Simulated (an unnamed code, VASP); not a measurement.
**BN: VASP beside the unnamed code**

Aim: how closely do two programs agree when they are given the same cell, functional and k mesh? The cell is taken from a series of runs on this material, whose earlier steps may have relaxed, scaled, displaced or heated it; both programs get it as it stands.

Calculated with the unnamed code; plane waves, with VASP 6.6.1 beside it; PBEsol with D3(BJ).

## 1. The structure

The structure is hexagonal, space group P6_3/mmc (No. 194). The conventional cell has a = 2.490 Å, b = 2.490 Å, c = 5.818 Å, α = 90.00°, β = 90.00°, γ = 120.00°. B has 3 N at 1.44 Å nearest. N has 3 B at 1.44 Å nearest. Farther neighbours and most contacts between anions are not listed.

## 2. VASP: zone-centre phonons, PBEsol with D3(BJ), pair 1

Second derivatives magnify differences that forces hide, and they need a tight electronic threshold.

Lines of VASP's logs that name or quote its potential files are left out.

Input file INCAR:

```
SYSTEM = BN
PREC = Accurate
ENCUT = 600
EDIFF = 1E-08
NELM = 120
ISMEAR = 0
SIGMA = 0.01
LREAL = .FALSE.
ALGO = Normal
GGA = PS
IVDW = 12
NBANDS = 14
LORBIT = 11
LWAVE = .FALSE.
LCHARG = .FALSE.
ISIF = 2
IBRION = 6
NFREE = 2
POTIM = 0.015
NSW = 1
LASPH = .TRUE.
GGA_COMPAT = .FALSE.
EFERMI = MIDGAP
KPAR = 2
```

Input file POSCAR:

```
BN
1.0
    2.4897538093      0.0000000000      0.0000000000
   -1.2448769047      2.1561900480      0.0000000000
    0.0000000000      0.0000000000      5.8184799105
B N
2 2
Direct
    0.3333333333      0.6666666667      0.2500000000
    0.6666666667      0.3333333333      0.7500000000
    0.3333333333      0.6666666667      0.7500000000
    0.6666666667      0.3333333333      0.2500000000
```

Input file KPOINTS:

```
Automatic mesh
0
Gamma
12 12 4
0 0 0
```

Potentials, in the order of the species: B and N (PBE family, release 64).

Run with:

```sh
$ mpirun -np 2 vasp_std
```

Numbers of over 12 decimals in the logs are rounded to 6 here.

What it wrote:

```text
[banner, memory and clock lines left out]
running    2 mpi-ranks, on    1 nodes
 distrk:  each k-point on    1 cores,    2 groups
 distr:  one band on    1 cores,    1 groups

 POSCAR found type information on POSCAR B N
 POSCAR found :  2 types and       4 ions
|                                                                             |
|               ----> ADVICE to this user running VASP <----                  |
|                                                                             |
|     You enforced a specific xc type in the INCAR file but a different       |
|     [... a line on the potential file left out ...]
|     I HOPE YOU KNOW WHAT YOU ARE DOING!                                     |
|                                                                             |

 LDA part: xc-table for (Slater+PW92), standard interpolation
 POSCAR, INCAR and KPOINTS ok, starting setup
 FFT: planning ... GRIDC
 FFT: planning ... GRID_SOFT
 FFT: planning ... GRID
 WAVECAR not read
 entering main loop
       N       E                     dE             d eps       ncg     rms          rms(c)
DAV:   1     0.549034053534E+02    0.54903E+02   -0.89904E+03  1604   0.121E+03
DAV:   2    -0.362086588918E+02   -0.91112E+02   -0.83504E+02  2204   0.273E+02
DAV:   3    -0.397900248674E+02   -0.35814E+01   -0.35641E+01  2112   0.542E+01
DAV:   4    -0.398139032309E+02   -0.23878E-01   -0.23871E-01  1866   0.456E+00
DAV:   5    -0.398141273490E+02   -0.22412E-03   -0.22411E-03  2058   0.427E-01    0.111E+01
DAV:   6    -0.368203497869E+02    0.29938E+01   -0.54914E+00  1950   0.200E+01    0.508E+00
DAV:   7    -0.365392731584E+02    0.28108E+00   -0.52800E-01  2010   0.618E+00    0.307E+00
DAV:   8    -0.364660156071E+02    0.73258E-01   -0.20115E-01  1890   0.330E+00    0.409E-01
DAV:   9    -0.364621677619E+02    0.38478E-02   -0.12485E-02  1842   0.996E-01    0.178E-01
DAV:  10    -0.364624353200E+02   -0.26756E-03   -0.67146E-04  1860   0.222E-01    0.263E-02
DAV:  11    -0.364624613698E+02   -0.26050E-04   -0.55196E-05  1962   0.669E-02    0.173E-02
DAV:  12    -0.364624630256E+02   -0.16558E-05   -0.11306E-05  1824   0.284E-02    0.198E-03
DAV:  13    -0.364624630446E+02   -0.18994E-07   -0.38753E-07  2088   0.519E-03    0.575E-04
DAV:  14    -0.364624630642E+02   -0.19637E-07   -0.28783E-08  1762   0.135E-03    0.112E-04
DAV:  15    -0.364624630645E+02   -0.28490E-09   -0.15656E-09  1218   0.313E-04
   1 F= -.36927758E+02 E0= -.36927758E+02  d E =0.000000E+00
[... from here on, the cycles between the ionic steps are left out ...]
   2 F= -.36922870E+02 E0= -.36922870E+02  d E =0.000000E+00
   3 F= -.36922870E+02 E0= -.36922870E+02  d E =0.000000E+00
   4 F= -.36926391E+02 E0= -.36926391E+02  d E =0.000000E+00
   5 F= -.36926391E+02 E0= -.36926391E+02  d E =0.000000E+00
   6 F= -.36922836E+02 E0= -.36922836E+02  d E =0.000000E+00
   7 F= -.36922836E+02 E0= -.36922836E+02  d E =0.000000E+00
   8 F= -.36926297E+02 E0= -.36926297E+02  d E =0.000000E+00
 Finite differences progress:
  Degree of freedom:   4/  4
  Displacement:        1/  2
  Total:               7/  8
 bond charge predicted
       N       E                     dE             d eps       ncg     rms          rms(c)
DAV:   1    -0.364633193036E+02   -0.23158E-02   -0.33080E+00  1932   0.142E+01    0.265E-01
DAV:   2    -0.364616747263E+02    0.16446E-02   -0.16319E-02  2466   0.138E+00    0.158E-01
DAV:   3    -0.364609739972E+02    0.70073E-03   -0.17597E-03  2400   0.434E-01    0.385E-02
DAV:   4    -0.364610025128E+02   -0.28516E-04   -0.36642E-04  2130   0.149E-01    0.114E-02
DAV:   5    -0.364610032390E+02   -0.72624E-06   -0.33884E-06  2586   0.169E-02    0.490E-03
DAV:   6    -0.364610034873E+02   -0.24829E-06   -0.68347E-07  2238   0.727E-03    0.949E-04
DAV:   7    -0.364610035001E+02   -0.12740E-07   -0.46335E-08  2286   0.201E-03    0.261E-04
DAV:   8    -0.364610035014E+02   -0.13520E-08   -0.26709E-09  1152   0.509E-04
   9 F= -.36926297E+02 E0= -.36926297E+02  d E =0.000000E+00
 Finite differences progress:
  Degree of freedom:   4/  4
  Displacement:        2/  2
  Total:               8/  8
```

Parts of OUTCAR (step 2):

```text
ion  position               nearest neighbor table
   1  0.333  0.667  0.250-   4 1.44   4 1.44   4 1.44
   2  0.667  0.333  0.750-   3 1.44   3 1.44   3 1.44
   3  0.333  0.667  0.750-   2 1.44   2 1.44   2 1.44
   4  0.667  0.333  0.250-   1 1.44   1 1.44   1 1.44

  LATTYP: Found a hexagonal cell.
 ALAT       =     2.4897538093
 C/A-ratio  =     2.3369699802

 Subroutine GETGRP returns: Found 24 space group operations
 (whereof 12 operations were pure point group operations)

The static configuration has the point symmetry D_3d.
 The point group associated with its full space group is D_6h.

 Found     57 irreducible k-points:

   k-points           NKPTS =     57   k-points in BZ     NKDIM =     57   number of bands    NBANDS=     14

   dimension x,y,z NGX =    20 NGY =   20 NGZ =   48
   dimension x,y,z NGXF=    40 NGYF=   40 NGZF=   96

   ENCUT  =  600.0 eV  44.10 Ry    6.64 a.u.   4.97  4.97 11.62*2*pi/ulx,y,z

   NELECT =      16.0000    total number of electrons

 k-points in reciprocal lattice and weights: Automatic mesh
   0.00000000  0.00000000  0.00000000       0.002
   0.08333333  0.00000000  0.00000000       0.010
   0.16666667  0.00000000  0.00000000       0.010
   0.25000000  0.00000000  0.00000000       0.010
   0.33333333  0.00000000  0.00000000       0.010
   0.41666667  0.00000000  0.00000000       0.010
   0.50000000  0.00000000  0.00000000       0.005
   0.08333333  0.08333333  0.00000000       0.010
   0.16666667  0.08333333  0.00000000       0.021
[...]
0.33333333  0.25000000  0.50000000       0.021
   0.33333333  0.33333333  0.50000000       0.003

 Edisp (eV)   -0.46529

 average (electrostatic) potential at core
       1 -27.7564       2 -27.7568       3 -63.6121       4 -63.6121

 E-fermi :   5.5084

 k-point     1 :       0.0000    0.0000    0.0000
  band No.  band energies     occupation
    ...
      4       0.2258      2.00000
      5       2.1052      2.00000
      6       2.1052      2.00000
      7       2.2332      2.00000
      8       2.2332      2.00000
      9       9.5950      0.00000
     10      14.9519      0.00000
     11      14.9519      0.00000
     12      15.2347      0.00000
     13      15.2913      0.00000
    ...

 k-point     2 :       0.0833    0.0000    0.0000
  band No.  band energies     occupation
    ...
      4       0.3876      2.00000
      5       1.5338      2.00000
      6       1.6693      2.00000
      7       1.8325      2.00000
      8       1.9728      2.00000
      9       9.8460      0.00000
     10      14.7982      0.00000
     11      15.0149      0.00000
     12      15.2326      0.00000
     13      15.5627      0.00000
    ...

 k-point     3 :       0.1667    0.0000    0.0000
  band No.  band energies     occupation
    ...
      4       0.0827      2.00000
      5       0.2538      2.00000
      6       0.8610      2.00000
      7       1.1737      2.00000
      8       1.3372      2.00000
      9      10.4775      0.00000
     10      14.2444      0.00000
     11      14.3861      0.00000
     12      14.5541      0.00000
     13      15.2321      0.00000
    ...

 Edisp (eV)   -0.46529

  Total       1.19893     1.19893     0.99986    -0.00000     0.00000    -0.00000
  in kB      61.49652    61.49652    51.28598    -0.00000     0.00000    -0.00000
  external pressure =       58.09 kB  Pullay stress =        0.00 kB

  energy-cutoff  :      600.00
  volume of cell :       31.24
      direct lattice vectors                 reciprocal lattice vectors
     2.489753809  0.000000000  0.000000000     0.401646137  0.231890505  0.000000000
    -1.244876905  2.156190048  0.000000000     0.000000000  0.463781011  0.000000000
     0.000000000  0.000000000  5.818479910     0.000000000  0.000000000  0.171866195

 POSITION                                       TOTAL-FORCE (eV/Angst)
 -----------------------------------------------------------------------------------
     -0.00000      1.43746      1.45462         0.000000      0.000000      0.019412
      1.24488      0.71873      4.36386         0.000000     -0.000000     -0.172708
     -0.00000      1.43746      4.34886        -0.000000      0.000000      0.194754
      1.24488      0.71873      1.45462        -0.000000     -0.000000     -0.041457
 -----------------------------------------------------------------------------------
    total drift:                               -0.000000     -0.000000     -0.000089

  FREE ENERGIE OF THE ION-ELECTRON SYSTEM (eV)
  ---------------------------------------------------
  free  energy   TOTEN  =       -36.9262973303 eV

  energy  without entropy=      -36.9262973303  energy(sigma->0) =      -36.92629733

 Eigenvectors and eigenvalues of the dynamical matrix
 ----------------------------------------------------

   1 f  =   41.780803 THz   262.516528 2PiTHz 1393.657576 cm-1   172.791440 meV
             X         Y         Z           dx          dy          dz
     -0.000000  1.437460  1.454620     0.445753   -0.286246   -0.000000
      1.244877  0.718730  4.363860    -0.445753    0.286246    0.000000
     -0.000000  1.437460  4.363860     0.394104   -0.253080   -0.000000
      1.244877  0.718730  1.454620    -0.394104    0.253080   -0.000000

   2 f  =   41.780803 THz   262.516528 2PiTHz 1393.657576 cm-1   172.791440 meV
             X         Y         Z           dx          dy          dz
     -0.000000  1.437460  1.454620     0.286246    0.445753    0.000000
      1.244877  0.718730  4.363860    -0.286246   -0.445753    0.000000
     -0.000000  1.437460  4.363860     0.253080    0.394104   -0.000000
      1.244877  0.718730  1.454620    -0.253080   -0.394104   -0.000000

   3 f  =   41.716054 THz   262.109696 2PiTHz 1391.497774 cm-1   172.523658 meV
             X         Y         Z           dx          dy          dz
     -0.000000  1.437460  1.454620     0.446961   -0.287021   -0.000000
      1.244877  0.718730  4.363860     0.446961   -0.287021    0.000000
     -0.000000  1.437460  4.363860    -0.392734    0.252199   -0.000000
      1.244877  0.718730  1.454620    -0.392734    0.252199   -0.000000

   4 f  =   41.716054 THz   262.109696 2PiTHz 1391.497774 cm-1   172.523658 meV
             X         Y         Z           dx          dy          dz
     -0.000000  1.437460  1.454620     0.287021    0.446961    0.000000
      1.244877  0.718730  4.363860     0.287021    0.446961    0.000000
     -0.000000  1.437460  4.363860    -0.252199   -0.392734    0.000000
      1.244877  0.718730  1.454620    -0.252199   -0.392734   -0.000000

   5 f  =   23.492600 THz   147.608359 2PiTHz  783.628788 cm-1    97.157543 meV
             X         Y         Z           dx          dy          dz
     -0.000000  1.437460  1.454620     0.000000   -0.000000    0.520802
      1.244877  0.718730  4.363860    -0.000000    0.000000   -0.520802
     -0.000000  1.437460  4.363860    -0.000000    0.000000    0.478295
      1.244877  0.718730  1.454620     0.000000   -0.000000   -0.478295

   6 f  =   20.236352 THz   127.148748 2PiTHz  675.012034 cm-1    83.690788 meV
             X         Y         Z           dx          dy          dz
     -0.000000  1.437460  1.454620     0.000000    0.000000   -0.531209
      1.244877  0.718730  4.363860    -0.000000   -0.000000   -0.531209
     -0.000000  1.437460  4.363860    -0.000000   -0.000000    0.466709
      1.244877  0.718730  1.454620     0.000000    0.000000    0.466709

   7 f  =    6.421893 THz    40.349944 2PiTHz  214.211294 cm-1    26.558804 meV
             X         Y         Z           dx          dy          dz
     -0.000000  1.437460  1.454620    -0.000000    0.000000   -0.478295
      1.244877  0.718730  4.363860     0.000000   -0.000000    0.478295
     -0.000000  1.437460  4.363860     0.000000   -0.000000    0.520802
      1.244877  0.718730  1.454620    -0.000000    0.000000   -0.520802

   8 f  =    2.570397 THz    16.150280 2PiTHz   85.739212 cm-1    10.630303 meV
             X         Y         Z           dx          dy          dz
     -0.000000  1.437460  1.454620     0.394146   -0.253015   -0.000000
      1.244877  0.718730  4.363860    -0.394146    0.253015    0.000000
     -0.000000  1.437460  4.363860    -0.445800    0.286173    0.000000
      1.244877  0.718730  1.454620     0.445800   -0.286173   -0.000000

   9 f  =    2.570397 THz    16.150280 2PiTHz   85.739212 cm-1    10.630303 meV
             X         Y         Z           dx          dy          dz
     -0.000000  1.437460  1.454620    -0.253015   -0.394146    0.000000
      1.244877  0.718730  4.363860     0.253015    0.394146    0.000000
     -0.000000  1.437460  4.363860     0.286173    0.445800    0.000000
      1.244877  0.718730  1.454620    -0.286173   -0.445800    0.000000

  10 f/i=    0.001145 THz     0.007194 2PiTHz    0.038190 cm-1     0.004735 meV
             X         Y         Z           dx          dy          dz
     -0.000000  1.437460  1.454620     0.376968   -0.275208    0.000000
      1.244877  0.718730  4.363860     0.376968   -0.275208    0.000000
     -0.000000  1.437460  4.363860     0.429018   -0.313207    0.000000
      1.244877  0.718730  1.454620     0.429018   -0.313207    0.000000

  11 f/i=    0.001145 THz     0.007194 2PiTHz    0.038190 cm-1     0.004735 meV
             X         Y         Z           dx          dy          dz
     -0.000000  1.437460  1.454620    -0.275208   -0.376968    0.000000
      1.244877  0.718730  4.363860    -0.275208   -0.376968    0.000000
     -0.000000  1.437460  4.363860    -0.313207   -0.429018    0.000000
      1.244877  0.718730  1.454620    -0.313207   -0.429018    0.000000

  12 f/i=    0.001679 THz     0.010547 2PiTHz    0.055993 cm-1     0.006942 meV
             X         Y         Z           dx          dy          dz
     -0.000000  1.437460  1.454620    -0.000000   -0.000000   -0.466709
      1.244877  0.718730  4.363860    -0.000000   -0.000000   -0.466709
     -0.000000  1.437460  4.363860    -0.000000   -0.000000   -0.531209
      1.244877  0.718730  1.454620    -0.000000   -0.000000   -0.531209

 ELASTIC MODULI CONTR FROM IONIC RELAXATION (kBar)
 Direction    XX          YY          ZZ          XY          YZ          ZX
 --------------------------------------------------------------------------------
 XX        -556.5994    556.5994      0.0000      0.0000      0.0000      0.0000
 YY         556.5994   -556.5994     -0.0000      0.0000     -0.0000     -0.0000
 ZZ           0.0000     -0.0000     -0.0000     -0.0000      0.0000      0.0000
 XY           0.0000      0.0000     -0.0000   -556.5994     -0.0000     -0.0000
 YZ           0.0000     -0.0000      0.0000     -0.0000     -0.0000     -0.0000
 ZX           0.0000     -0.0000      0.0000     -0.0000     -0.0000     -0.0000
 --------------------------------------------------------------------------------

 total charge
# of ion       s       p       d       tot
------------------------------------------
    1        0.750   1.447   0.000   2.197
    2        0.750   1.447   0.000   2.197
    3        1.221   2.798   0.000   4.019
    4        1.221   2.798   0.000   4.019
--------------------------------------------------
tot          3.943   8.490   0.000  12.434

[... 3 further parts left out ...]
```

CONTCAR:

```
BN
   1.00000000000000
     2.4897538092999998    0.0000000000000000    0.0000000000000000
    -1.2448769046999999    2.1561900480000000    0.0000000000000000
     0.0000000000000000    0.0000000000000000    5.8184799104999998
  B               N
     2     2
Direct
     0.3333333332999970    0.6666666667000030    0.2500000000000000
     0.6666666667000030    0.3333333332999970    0.7500000000000000
     0.3333333332999970    0.6666666667000029    0.7474220070824802
     0.6666666667000030    0.3333333332999970    0.2500000000000000
```

The last energy, forces, stress and levels in OUTCAR belong to the last displaced cell, not to the cell of POSCAR.

Levels, forces or a CONTCAR printed for this step are those of its last displaced cell, not of the structure at rest.

(Part 1 of 3 ends here.)

[Lines on the potential files, build, host, timing and source positions are cut from VASP's logs without a mark.]

[Logs are printed without paths, hosts, clocks, repeated set-up lines and the standing remarks that a program may print on its own settings, such as how far it seeks lower states.]

[Hosts, paths, dates, database ids (printed as entryN), source tags and the programs' standing remarks are cut or masked in the printed files.]

[VASP runs that did not converge can be left out without a line of their own.]
